In cubic CoSi the highest occupied level at M lies about 0.12 eV below the Fermi level in photoemission, but only 0.02 to 0.04 eV below it in three density-functional calculations. The measurements, on vapour-grown crystals cleaved along (001), come from "Observation of Chiral Fermions with a Large Topological Charge and Associated Fermi-Arc Surface States in CoSi" (2018, arXiv:1809.01312).

| quantity, as the paper describes it | measured | unit | conditions | method | source |
| --- | --- | --- | --- | --- | --- |
| band energy: middle (nearly flat) spin-1 branch at Gamma, binding energy below Fermi level | 0.0050 ± 0.005 (printed as 5 meV) | eV | 25 K | ARPES, EDC analysis at 170 eV | this paper |
| band energy: top of lower spin-1 branch at Gamma, binding energy below Fermi level | 0.020 ± 0.02 (printed as 20 meV) | eV | 25 K | ARPES, MDC fits with linear dispersion at 170 eV | this paper |
| band energy: top of highest occupied band at M, binding energy below Fermi level | ≈0.12 | eV | 25 K | ARPES at 136 eV along MR | this paper |

Without spin-orbit coupling, both Γ entries describe one threefold node. The first follows spectral peaks; the second is extrapolated from fits that assume a linear band.

The bands were computed with VASP 6.6.1 at a PBEsol-relaxed cell, without spin-orbit coupling. LDA and PBE set the baseline; r2SCAN tests whether a more elaborate semilocal functional moves the levels.

| quantity | unit | measured | LDA at the PBEsol cell: value, miss | PBE at the PBEsol cell: value, miss | r2SCAN at the PBEsol cell: value, miss |
| --- | --- | --- | --- | --- | --- |
| Threefold node at Γ, middle branch | eV | 0.0050 ± 0.005 | −0.009, −0.014 | −0.008, −0.013 | −0.003, −0.008 |
| Threefold node at Γ, lower branch | eV | 0.020 ± 0.02 | −0.009, −0.029 | −0.008, −0.028 | −0.003, −0.023 |
| Highest occupied level at M | eV | ≈0.12 | 0.021, −0.099 | 0.026, −0.094 | 0.039, −0.081 |

It moves M by less than 0.02 eV. The next suspect is the Fermi level: the smearing of 0.1 eV exceeds every computed depth in the table, and levels this close may pin it. The LDA run shows the smearing (SIGMA), the 8×8×8 mesh and, in the output, the Fermi energy from which each level is subtracted.

Input file:

```
=== INCAR ===
PREC = Accurate ; ENCUT = 520
EDIFF = 1E-6 ; ISMEAR = 1
SIGMA = 0.1 ; LREAL = False
LASPH = True ; NELM = 80
ALGO = Fast ; ISIF = 2
LWAVE = False ; LCHARG = False
LMAXMIX = 4 ; NBANDS = 36
KPAR = 4
=== KPOINTS ===
regular mesh
0
Gamma
  8 8 8
=== KPOINTS_OPT ===
explicit points
128
Reciprocal
 0.0000000000  0.0000000000  0.0000000000 1
 0.0000000000  0.0555555556  0.0000000000 1
 0.0000000000  0.1111111111  0.0000000000 1
 0.0000000000  0.1666666667  0.0000000000 1
 0.0000000000  0.2222222222  0.0000000000 1
 0.0000000000  0.2777777778  0.0000000000 1
[...]
=== POSCAR ===
CoSi
1.0
    4.3865828305      0.0000000000      0.0000000000
    0.0000000000      4.3865828305      0.0000000000
    0.0000000000      0.0000000000      4.3865828305
  Co              Si
     4     4
Direct
     0.1457490871223968    0.1457490871223968    0.1457490871223968
     0.3542509128776032    0.8542509128776032    0.6457490871223968
     0.6457490871223968    0.3542509128776032    0.8542509128776032
     0.8542509128776032    0.6457490871223968    0.3542509128776032
     0.8433334726077035    0.8433334726077035    0.8433334726077035
     0.6566665273922965    0.1566665273922965    0.3433334726077035
     0.3433334726077035    0.6566665273922965    0.1566665273922965
     0.1566665273922965    0.3433334726077035    0.6566665273922965
=== PAW datasets ===
Co Si (LDA set)
[the cell comes from an earlier relaxation]
```

Command:

```
mpirun -np 4 vasp_std > vasp.out
```

Printed output ([...] marks what is left out):

```
--- OSZICAR ---
N       E                     dE             d eps       ncg     rms          rms(c)
[...]
RMM:  21    -0.626056578778E+02    0.15816E-05   -0.17853E-06  2210   0.937E-03    0.733E-03
RMM:  22    -0.626056577096E+02    0.16824E-06   -0.11953E-06  2105   0.675E-03
   1 F= -.62605658E+02 E0= -.62606419E+02  d E =0.228239E-02
--- OUTCAR ---
 The point group associated with its full space group is T   .
 Subroutine INISYM returns: Found 12 space group operations
 Found     45 irreducible k-points:
[...]
 Fermi energy:        12.4171317315
[...]
[levels in eV at the symmetry points, from vasprun.xml: bands up to no. 26 | those above; the bands overlap]
  Γ    11.6183  11.6183  12.4260  12.4260  |  12.4260  15.0715  15.0715
  M    11.3910  11.3910  12.3962  12.3962  |  13.0546  13.0546  14.5554
  R    11.1520  11.1520  12.1930  12.1930  |  12.1930  12.1930  18.0199
  X    11.7582  11.7582  11.9229  11.9229  |  13.4842  13.4842  14.0246
  valence top 12.4274, conduction bottom 12.1930 over the mesh and all further points
```

Differences between levels avoid the Fermi energy. M lies below the Γ node by 0.030 eV in LDA, 0.034 eV in PBE and 0.042 eV in r2SCAN, against a measured 0.10 to 0.12 eV, depending on the Γ value chosen. Most of the miss survives, so neither a misplaced Fermi level nor a rigid shift by doping can be its main cause.

The node at R errs the other way. LDA puts it about 0.22 eV below the Fermi level, by subtraction in the output above; the paper measures about 0.1 eV and finds 0.2 eV in its own GGA calculation with Quantum ESPRESSO, also without spin-orbit coupling. The overlap between the valence top near Γ and the R node is 0.23, 0.22 and 0.21 eV in LDA, PBE and r2SCAN, so all three share this error. The paper reads the offsets at Γ and R as a sign of band renormalization. Narrowing towards the Fermi level would indeed help at R, but at M it would raise a level that is already too shallow. Correlation acting differently on different states remains conjecture. Spin-orbit coupling, left out here, may split the level at M, but to first order a splitting raises the upper part, so it would not cure the miss.

All three columns also share a cell. Its edge of 4.387 Å is 1.2 % below the 4.438 Å used in the paper, and the usual value, as recalled, is nearer 4.45 Å. Zero-point motion and thermal expansion, both absent from a static cell, probably explain only part of that. Such compression could plausibly shift levels against each other by several hundredths of an eV, but the sign at M is unknown; a band run at 4.45 Å would settle it.

The measurement may contribute too. Photoemission blurs the momentum normal to the surface, and in the LDA output the M level falls by 0.47 eV towards X. Blurring would therefore make the band top look deeper, which is the right sign, though the size of the effect is not known here. The paper gives no error for the depth at M, and it notes that another of its cuts had hinted at a band close to the Fermi level in this region. Its checks with rotated polarization and soft x-rays show no crossing near M, but they do not fix the depth to hundredths of an eV. The computed levels at M also lie below the Fermi level, though by less than the smearing.

At Γ the misses are far smaller, 0.008 to 0.029 eV, yet all three functionals put the node just above the Fermi level and experiment puts it just below. The paper's GGA, on a denser mesh, has it 15 meV above, against 8 meV for PBE here. A calculation cited there finds two crossings about 50 meV apart once spin-orbit coupling is included, while the measured errors, as large as the values themselves, allow a gap of up to about 40 meV. The side on which the node falls is therefore not a test of these functionals.

1 further measured value of the paper is not compared: no like quantity was computed, the conditions lie outside the computed range, the units could not be converted, or the value follows from others.
